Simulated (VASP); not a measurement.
# A VASP study of Nb2Cu3O8 (LDA): structure first, properties next, part 4 of 6

Aim: relax Nb2Cu3O8 with LDA, compute its properties on that cell and hold them against experiment. The start is a computed cell from the Materials Project.

VASP 6.6.1; LDA, no spin polarisation; plane waves and PAW (Nb_sv, Cu, O).

Still holding for the runs below: This run has no spin polarisation, although Cu can carry a moment. Its electron count is odd, so without a moment it is a metal by construction. Oxides and halides of Cu are often magnetic insulators, and a metal at this level, without U or exact exchange, may be an artefact.

So far. Step 4 (Second relaxation): It ends with a largest force of 0.007 eV/Å and a pressure of 0.05 GPa. The volume moved by under 0.01 %: the run met its threshold at the first step. Step 5 (Density, ELF and potential (LDA)): In this run the pressure is 0.05 GPa, small enough to go on.

**6. Band structure (LDA)**

Levels along the symmetry lines show where the bands peak and cross; KPOINTS_OPT computes them in the converged potential.

Input file INCAR:

```
SYSTEM = Nb2Cu3O8
PREC = Accurate
ENCUT = 520
EDIFF = 1E-06
NELM = 100
ISMEAR = 0
SIGMA = 0.05
LREAL = .FALSE.
ALGO = Normal
GGA = CA
NBANDS = 83
LASPH = .TRUE.
LORBIT = 11
LWAVE = .FALSE.
LCHARG = .FALSE.
KPAR = 8
```

Input file POSCAR:

```
Nb2Cu3O8
1.0
    5.1697097162      0.0199800688     -0.0561104239
    2.1717378808      4.9275240061     -0.0161874617
    0.8142109711      1.4986574467      5.5905710105
Nb Cu O
2 3 8
Direct
    0.7788700959      0.4633087257      0.3486995429
    0.2211299041      0.5366912743      0.6513004571
    0.0000000000      0.0000000000      0.0000000000
    0.5454367150      0.9263163861      0.7603035232
    0.4545632850      0.0736836139      0.2396964768
    0.7636097295      0.8024417003      0.0907612954
    0.2363902705      0.1975582997      0.9092387046
    0.7404988084      0.2442264772      0.1693401742
    0.2595011916      0.7557735228      0.8306598258
    0.6376127278      0.2630545038      0.6394391332
    0.3623872722      0.7369454962      0.3605608668
    0.8262860872      0.6832949639      0.5987529352
    0.1737139128      0.3167050361      0.4012470648
```

Input file KPOINTS:

```
Automatic mesh
0
Gamma
5 5 4
0 0 0
```

Input file KPOINTS_OPT:

```
Line mode
12
Line-mode
Reciprocal
  0.00000000   0.00000000   0.50000000 X
  0.00000000   0.00000000   0.00000000 GAMMA

  0.00000000   0.00000000   0.00000000 GAMMA
  0.50000000   0.00000000   0.00000000 Y

  0.50000000   0.00000000   0.50000000 L
  0.00000000   0.00000000   0.00000000 GAMMA

  0.00000000   0.00000000   0.00000000 GAMMA
  0.00000000   0.50000000   0.00000000 Z

  0.00000000   0.50000000   0.50000000 N
  0.00000000   0.00000000   0.00000000 GAMMA

  0.00000000   0.00000000   0.00000000 GAMMA
  0.50000000   0.50000000   0.00000000 M

  0.50000000   0.50000000   0.50000000 R
  0.00000000   0.00000000   0.00000000 GAMMA
```

Potentials, in the order of the species: Nb_sv, Cu and O (LDA family, release 64).

Command:

```console
$ mpirun -np 8 vasp_std
```

Output:

```text
[... set-up lines as in an earlier step ...]
 entering main loop
       N       E                     dE             d eps       ncg     rms          rms(c)
DAV:   1     0.163853352727E+04    0.16385E+04   -0.46238E+04  8968   0.171E+03
DAV:   2     0.204921365367E+03   -0.14336E+04   -0.12837E+04  8570   0.566E+02
DAV:   3    -0.931878057362E+02   -0.29811E+03   -0.27529E+03 10216   0.247E+02
DAV:   4    -0.126384795572E+03   -0.33197E+02   -0.32061E+02 12995   0.865E+01
DAV:   5    -0.128391363455E+03   -0.20066E+01   -0.19917E+01 15436   0.196E+01    0.350E+01
DAV:   6    -0.113627352206E+03    0.14764E+02   -0.18738E+02 14316   0.149E+02    0.204E+01
DAV:   7    -0.104855271290E+03    0.87721E+01   -0.37849E+01 13436   0.845E+01    0.104E+01
DAV:   8    -0.105370257414E+03   -0.51499E+00   -0.20849E+01 15468   0.519E+01    0.117E+01
DAV:   9    -0.104344436208E+03    0.10258E+01   -0.54976E+00 13532   0.340E+01    0.509E+00
DAV:  10    -0.104131841578E+03    0.21259E+00   -0.17441E+00 13140   0.123E+01    0.282E+00
DAV:  11    -0.104093773138E+03    0.38068E-01   -0.41779E-01 14596   0.469E+00    0.652E-01
DAV:  12    -0.104085278921E+03    0.84942E-02   -0.35084E-02 12692   0.141E+00    0.350E-01
DAV:  13    -0.104085076220E+03    0.20270E-03   -0.11514E-02 14860   0.771E-01    0.258E-01
DAV:  14    -0.104085089432E+03   -0.13212E-04   -0.84231E-03 12748   0.749E-01    0.257E-01
DAV:  15    -0.104085019407E+03    0.70026E-04   -0.69572E-03 12036   0.717E-01    0.218E-01
DAV:  16    -0.104084764288E+03    0.25512E-03   -0.18876E-03 12548   0.292E-01    0.215E-02
DAV:  17    -0.104084726440E+03    0.37848E-04   -0.18315E-04 13020   0.832E-02    0.477E-02
DAV:  18    -0.104084717348E+03    0.90921E-05   -0.75564E-05  8820   0.645E-02    0.389E-03
DAV:  19    -0.104084716894E+03    0.45445E-06   -0.13336E-05  6740   0.273E-02    0.187E-02
DAV:  20    -0.104084715573E+03    0.13202E-05   -0.10858E-05  6148   0.271E-02    0.733E-04
DAV:  21    -0.104084715436E+03    0.13709E-06   -0.13822E-06  5756   0.836E-03
   1 F= -.10408472E+03 E0= -.10407983E+03  d E =-.977724E-02
 Start KPOINTS_OPT (optional k-point list driver)
k-point batch [1-51\84]
       N       E                     dE             ncg
DAV:   1     0.568453668654E+05   -0.69035E+04     9194
DAV:   2    -0.127494209812E+05   -0.69595E+05     8498
DAV:   3    -0.274652522129E+05   -0.14716E+05    10161
DAV:   4    -0.291988301345E+05   -0.17336E+04    12907
DAV:   5    -0.293266382001E+05   -0.12781E+03    15772
DAV:   6    -0.293301646119E+05   -0.35264E+01    13524
DAV:   7    -0.293302955070E+05   -0.13090E+00    14860
DAV:   8    -0.293302995510E+05   -0.40441E-02    13020
DAV:   9    -0.293302997722E+05   -0.22114E-03    13116
DAV:  10    -0.293302997838E+05   -0.11665E-04     8980
DAV:  11    -0.293302997848E+05   -0.94011E-06     7148
k-point batch [52-84\84]
       N       E                     dE             ncg
DAV:   1     0.580188192901E+05   -0.42235E+04     5872
DAV:   2     0.127156908005E+05   -0.45303E+05     5502
DAV:   3     0.314162215657E+04   -0.95741E+04     6546
DAV:   4     0.201965526453E+04   -0.11220E+04     8342
DAV:   5     0.193647191485E+04   -0.83183E+02    10276
DAV:   6     0.193421305662E+04   -0.22589E+01     8756
DAV:   7     0.193413368874E+04   -0.79368E-01     9532
DAV:   8     0.193413086496E+04   -0.28238E-02     8356
DAV:   9     0.193413069941E+04   -0.16554E-03     8572
DAV:  10     0.193413069132E+04   -0.80969E-05     5764
DAV:  11     0.193413069071E+04   -0.60537E-06     4708
```

The job ended after 3.8 min (8 MPI ranks of Intel Xeon Platinum 8259CL at 2.50GHz (Skylake/Cascade Lake), shared host; peak memory 6.8 GiB).

From OUTCAR (step 6):

```text
   k-points           NKPTS =     51   k-points in BZ     NKDIM =     51   number of bands    NBANDS=     83

   NELECT =     107.0000    total number of electrons

 E-fermi :   5.4186

 k-point     1 :       0.0000    0.0000    0.0000
  band No.  band energies     occupation
    ...
     50       4.3467      2.00000
     51       4.7720      2.00000
     52       5.0361      2.00000
     53       5.2758      1.99995
     54       5.3685      1.84381
     55       5.5211      0.00375
     56       7.9243      0.00000
     57       8.1798      0.00000
     58       8.4014      0.00000
     59       8.4502      0.00000
    ...

  Total        0.0338765      0.0398553      0.0605359     -0.0037369      0.0265057      0.0138308
  in kB        0.3813174      0.4486154      0.6813978     -0.0420630      0.2983511      0.1556811
  external PRESSURE =       0.5037769 kB  Pullay stress =       0.0000000 kB

 POSITION                                       TOTAL-FORCE (eV/Angst)
 -----------------------------------------------------------------------------------
      5.31663      2.82111      1.89823         0.000952     -0.000916      0.001986
      2.83903      3.62505      3.62005        -0.000952      0.000916     -0.001986
      0.00000      0.00000      0.00000        -0.000000      0.000000     -0.000000
      5.45051      5.71478      4.20493         0.004686     -0.000727     -0.000668
      2.70515      0.73138      1.31334        -0.004686      0.000727      0.000668
      5.76423      4.10533      0.45157         0.000615     -0.005451      0.004254
      2.39143      2.34083      5.06670        -0.000615      0.005451     -0.004254
      4.49644      1.47201      0.90121        -0.003779      0.000635      0.003407
      3.65922      4.97415      4.61707         0.003779     -0.000635     -0.003407
      4.38820      2.26725      3.53479         0.001934      0.005213     -0.001337
      3.76746      4.17891      1.98348        -0.001934     -0.005213      0.001337
      6.24311      4.28079      3.28995         0.000726     -0.002011     -0.005883
      1.91255      2.16537      2.22833        -0.000726      0.002011      0.005883
 -----------------------------------------------------------------------------------
    total drift:                                0.000000      0.000000      0.000000

  FREE ENERGIE OF THE ION-ELECTRON SYSTEM (eV)
  ---------------------------------------------------
  free  energy   TOTEN  =      -104.0847154362 eV

  energy  without entropy=     -104.0749381966  energy(sigma->0) =     -104.07982682

[... 8 parts as in an earlier step ...]

[... 8 further parts left out ...]
```

Spin-orbit coupling is off here; it would split degenerate levels.

This step gave:

```
bands    : 83
pressure : 0.05038 GPa
```

Electronic bands along the path, in eV, zero at the Fermi level; # counts the bands kept:

```tsv
point	#35	#36	#37	#38	#39	#40	#41	#42
X	-0.81	-0.52	-0.28	-0.06	0.31	2.68	2.69	2.82
0.45 of the way	-0.70	-0.48	-0.28	-0.01	0.20	2.60	2.73	2.84
Γ	-0.65	-0.38	-0.14	-0.05	0.10	2.51	2.76	2.98
0.55 of the way	-0.69	-0.52	-0.28	0.16	0.43	2.47	2.64	2.82
Y	-0.71	-0.54	-0.22	0.27	0.42	2.37	2.56	2.93
jump to L	-0.76	-0.62	-0.34	-0.18	0.42	2.29	2.32	2.95
0.45 of the way	-0.80	-0.50	-0.25	-0.07	0.27	2.40	2.59	2.83
Γ	-0.65	-0.38	-0.14	-0.05	0.10	2.51	2.76	2.98
0.45 of the way	-0.75	-0.45	-0.37	0.00	0.07	2.53	2.75	3.02
Z	-0.82	-0.52	-0.48	-0.32	0.14	2.69	2.84	2.88
jump to N	-0.78	-0.66	-0.58	-0.11	0.15	2.64	2.74	2.91
0.45 of the way	-0.74	-0.61	-0.43	-0.01	0.19	2.60	2.75	2.95
Γ	-0.65	-0.38	-0.14	-0.05	0.10	2.51	2.76	2.98
0.45 of the way	-0.77	-0.39	-0.22	-0.03	0.29	2.38	2.62	2.98
M	-0.98	-0.55	-0.21	-0.07	0.53	2.44	2.49	2.53
jump to R	-0.78	-0.55	-0.12	0.18	0.38	2.56	2.73	2.81
0.55 of the way	-0.71	-0.41	-0.13	0.04	0.07	2.48	2.68	3.00
Γ	-0.65	-0.38	-0.14	-0.05	0.10	2.51	2.76	2.98
```

Of the projections kept (Nb, Cu, O), the largest for each band there; the rest of the weight can lie on other orbitals:

```tsv
point	#35	#36	#37	#38	#39	#40	#41	#42
X	Cu 0.71	Cu 0.76	Cu 0.60	Cu 0.59	Cu 0.52	Nb 0.79	Nb 0.76	Nb 0.69
Γ	Cu 0.64	Cu 0.72	Cu 0.55	Cu 0.64	Cu 0.57	Nb 0.75	Nb 0.79	Nb 0.66
Y	Cu 0.62	Cu 0.69	Cu 0.65	Cu 0.58	Cu 0.51	Nb 0.71	Nb 0.81	Nb 0.70
L	Cu 0.69	Cu 0.77	Cu 0.58	Cu 0.67	Cu 0.55	Nb 0.76	Nb 0.81	Nb 0.76
Γ	Cu 0.64	Cu 0.72	Cu 0.55	Cu 0.64	Cu 0.57	Nb 0.75	Nb 0.79	Nb 0.66
Z	Cu 0.66	Cu 0.76	Cu 0.67	Cu 0.60	Cu 0.53	Nb 0.67	Nb 0.74	Nb 0.76
```

There is no gap at this level.

**7. Total and projected DOS (LDA)**

A density of states needs more k-points than a total energy; ISMEAR = -5 takes tetrahedra, and LORBIT projects the states on the PAW spheres. The mesh is finer than in the run before.

Changes to INCAR since step 6:

```diff
@@ -5,3 +5,3 @@
 NELM = 100
-ISMEAR = 0
+ISMEAR = -5
 SIGMA = 0.05
@@ -16 +16,2 @@
 KPAR = 8
+NEDOS = 2001
```

POSCAR is that of step 6.

Input file KPOINTS:

```
Automatic mesh
0
Gamma
7 7 6
0 0 0
```

Command:

```console
$ mpirun -np 8 vasp_std
```

Output:

```text
[... set-up lines as in an earlier step ...]
 entering main loop
       N       E                     dE             d eps       ncg     rms          rms(c)
DAV:   1     0.163481159750E+04    0.16348E+04   -0.46233E+04 26116   0.171E+03
DAV:   2     0.205201528369E+03   -0.14296E+04   -0.12793E+04 24880   0.565E+02
DAV:   3    -0.930358109410E+02   -0.29824E+03   -0.27567E+03 29877   0.246E+02
DAV:   4    -0.126373624051E+03   -0.33338E+02   -0.32177E+02 37979   0.864E+01
DAV:   5    -0.128382255094E+03   -0.20086E+01   -0.19940E+01 44936   0.196E+01    0.350E+01
DAV:   6    -0.113645923328E+03    0.14736E+02   -0.18768E+02 41792   0.149E+02    0.204E+01
DAV:   7    -0.104838458191E+03    0.88075E+01   -0.37764E+01 38736   0.847E+01    0.104E+01
DAV:   8    -0.105374604533E+03   -0.53615E+00   -0.21082E+01 44816   0.519E+01    0.117E+01
DAV:   9    -0.104336228487E+03    0.10384E+01   -0.55348E+00 39296   0.341E+01    0.510E+00
DAV:  10    -0.104128322030E+03    0.20791E+00   -0.17493E+00 38488   0.122E+01    0.288E+00
DAV:  11    -0.104088730084E+03    0.39592E-01   -0.43909E-01 42208   0.473E+00    0.690E-01
DAV:  12    -0.104080260044E+03    0.84700E-02   -0.40758E-02 37288   0.142E+00    0.386E-01
DAV:  13    -0.104079727998E+03    0.53205E-03   -0.15821E-02 43520   0.876E-01    0.327E-01
DAV:  14    -0.104080082688E+03   -0.35469E-03   -0.13381E-02 36680   0.916E-01    0.323E-01
DAV:  15    -0.104079548846E+03    0.53384E-03   -0.93205E-03 34576   0.777E-01    0.228E-01
DAV:  16    -0.104079387723E+03    0.16112E-03   -0.22233E-03 37880   0.286E-01    0.314E-02
DAV:  17    -0.104079297822E+03    0.89901E-04   -0.22637E-04 38096   0.893E-02    0.458E-02
DAV:  18    -0.104079313344E+03   -0.15522E-04   -0.70448E-05 24120   0.563E-02    0.384E-03
DAV:  19    -0.104079302588E+03    0.10756E-04   -0.11882E-05 19048   0.250E-02    0.177E-02
DAV:  20    -0.104079311115E+03   -0.85270E-05   -0.10856E-05 17488   0.266E-02    0.122E-03
DAV:  21    -0.104079307410E+03    0.37052E-05   -0.17367E-06 16728   0.911E-03    0.547E-03
DAV:  22    -0.104079309130E+03   -0.17198E-05   -0.60017E-07 15720   0.621E-03    0.202E-03
DAV:  23    -0.104079308476E+03    0.65423E-06   -0.19153E-07 14968   0.356E-03
   1 F= -.10407931E+03 E0= -.10407931E+03  d E =0.000000E+00
 -----------------------------------------------------------------------------
|                                                                             |
|           W    W    AA    RRRRR   N    N  II  N    N   GGGG   !!!           |
|           W    W   A  A   R    R  NN   N  II  NN   N  G    G  !!!           |
|           W    W  A    A  R    R  N N  N  II  N N  N  G       !!!           |
|           W WW W  AAAAAA  RRRRR   N  N N  II  N  N N  G  GGG   !            |
|           WW  WW  A    A  R   R   N   NN  II  N   NN  G    G                |
|           W    W  A    A  R    R  N    N  II  N    N   GGGG   !!!           |
|                                                                             |
|     Tetrahedron method does not include variations of the Fermi             |
|     occupations, so forces and stress will be inaccurate. We suggest        |
|     using a different smearing scheme ISMEAR = 1 or 2 for metals in         |
|     relaxations.                                                            |
|                                                                             |
 -----------------------------------------------------------------------------
```

It took 5.9 min on 8 MPI ranks; peak memory 9.4 GiB; 47 min of CPU time.

From OUTCAR (step 7):

```text
   k-points           NKPTS =    148   k-points in BZ     NKDIM =    148   number of bands    NBANDS=     83

   NELECT =     107.0000    total number of electrons

 E-fermi :   5.4203

 k-point     1 :       0.0000    0.0000    0.0000
  band No.  band energies     occupation
    ...
     50       4.3463      2.00000
     51       4.7717      2.00000
     52       5.0358      2.00000
     53       5.2772      2.00000
     54       5.3677      1.77905
     55       5.5217      0.00000
     56       7.9242      0.00000
     57       8.1799      0.00000
     58       8.4014      0.00000
     59       8.4504      0.00000
    ...

  Total        0.0209738      0.0348191      0.0857007     -0.0200812      0.0488108      0.0171319
  in kB        0.2360836      0.3919278      0.9646563     -0.2260356      0.5494195      0.1928381
  external PRESSURE =       0.5308893 kB  Pullay stress =       0.0000000 kB

 POSITION                                       TOTAL-FORCE (eV/Angst)
 -----------------------------------------------------------------------------------
      5.31663      2.82111      1.89823         0.000420     -0.011739     -0.001797
      2.83903      3.62505      3.62005        -0.000420      0.011739      0.001797
      0.00000      0.00000      0.00000         0.000000     -0.000000     -0.000000
      5.45051      5.71478      4.20493         0.012380      0.001592     -0.005932
      2.70515      0.73138      1.31334        -0.012380     -0.001592      0.005932
      5.76423      4.10533      0.45157        -0.003823     -0.001753      0.005167
      2.39143      2.34083      5.06670         0.003823      0.001753     -0.005167
      4.49644      1.47201      0.90121        -0.004317      0.001940      0.002348
      3.65922      4.97415      4.61707         0.004317     -0.001940     -0.002348
      4.38820      2.26725      3.53479         0.000087      0.001437     -0.001981
      3.76746      4.17891      1.98348        -0.000087     -0.001437      0.001981
      6.24311      4.28079      3.28995        -0.001693     -0.002194     -0.000699
      1.91255      2.16537      2.22833         0.001693      0.002194      0.000699
 -----------------------------------------------------------------------------------
    total drift:                                0.000000      0.000000      0.000000

  FREE ENERGIE OF THE ION-ELECTRON SYSTEM (eV)
  ---------------------------------------------------
  free  energy   TOTEN  =      -104.0793084759 eV

  energy  without entropy=     -104.0793084759  energy(sigma->0) =     -104.07930848

[... 6 parts as in an earlier step ...]

[... 10 further parts left out ...]
```

The DOS at the Fermi level is high for the number of transition-metal atoms. It is one value on this mesh and may be a narrow spike; if it stands, a magnetic instability is possible, which a run without spin can't show. With tetrahedra the forces and stress of a metal are not exact derivatives of the energy.

This step gave:

- SCF cycles: 23
- irreducible k-points: 148
- free energy (TOTEN): -104.0793 eV
- Fermi energy: 5.420 eV
- pressure: 0.05309 GPa
- DOS at the Fermi level: 10.06 states/eV/cell

The density of states has structure finer than the step of the table below, so its rows give means over 1 eV, whole bins alone (the curve runs from -12.0 to 4.14 eV). Peaks (eV: height): total -3.5: 14.0, -2.1: 15.5, -1.6: 25.9, 3.0: 14.0; Cu d -2.1: 11.9, -1.6: 19.5, -0.8: 6.34, -0.6: 7.40; O p -3.8: 6.20, -3.5: 7.10, -2.9: 7.28, -2.7: 6.42; Nb d 2.6: 5.96, 3.0: 8.31, 3.3: 6.70, 3.5: 6.32; Cu p -6.3: 0.317, -6.1: 0.351, -5.8: 0.326, -5.3: 0.290.

States under -12.0 eV and over 4.1 eV are left out. Table of density of states by energy, zero at the Fermi level; means over each step; values in states/eV/cell:

```tsv
energy (eV)	total	Cu d	O p	Nb d	Cu p	Cu s	O s
-8	0	0	0	0	0	0	0
-7	5.57	0.470	2.47	0.669	0.0793	0.382	0.0279
-6	10.9	1.57	4.87	1.16	0.277	0.151	0.0454
-5	9.35	1.72	4.31	0.686	0.211	0.108	0.0510
-4	10.5	2.12	5.08	0.403	0.210	0.0763	0.0601
-3	11.3	2.36	5.90	0.313	0.188	0.0502	0.0391
-2	12.9	9.57	1.84	0.304	0.0544	0.0828	0.0267
-1	11.1	7.40	2.25	0.288	0.0658	0.0700	0.0491
0	6.50	3.52	1.84	0.366	0.0216	0.0221	0.105
1	0.0556	0.0211	0.0159	0.00135	8.6e-5	1.1e-4	3.1e-4
2	1.52	0.0331	0.184	0.953	0.0177	0.0416	0.0109
3	9.76	0.303	1.81	5.80	0.118	0.102	0.0453
```

The finer mesh and the other smearing move the Fermi level by +0.00 eV from the 5×5×4 run, a small shift, which tests the Fermi level alone. Of the states within 0.3 eV of the Fermi level, the largest shares in the PAW spheres are Cu d 53 %, O p 29 % and Nb d 6 %. The rest lies in smaller channels or between the spheres.

(Part 4 of 6 ends here.)

[Lines on the potential files, build, host, timing and source positions are cut from VASP's logs without a mark.]

[Logs are printed without paths, hosts, clocks, repeated set-up lines and the standing remarks that a program may print on its own settings, such as how far it seeks lower states.]

[Hosts, paths, dates, database ids (printed as entryN), source tags and the programs' standing remarks are cut or masked in the printed files.]

[A measured line is paired with the nearest computed mode of its activity, which favours agreement.]

[In band tables of VASP the shares of atoms and orbitals are scaled to a sum of 1 inside the atoms' spheres.]
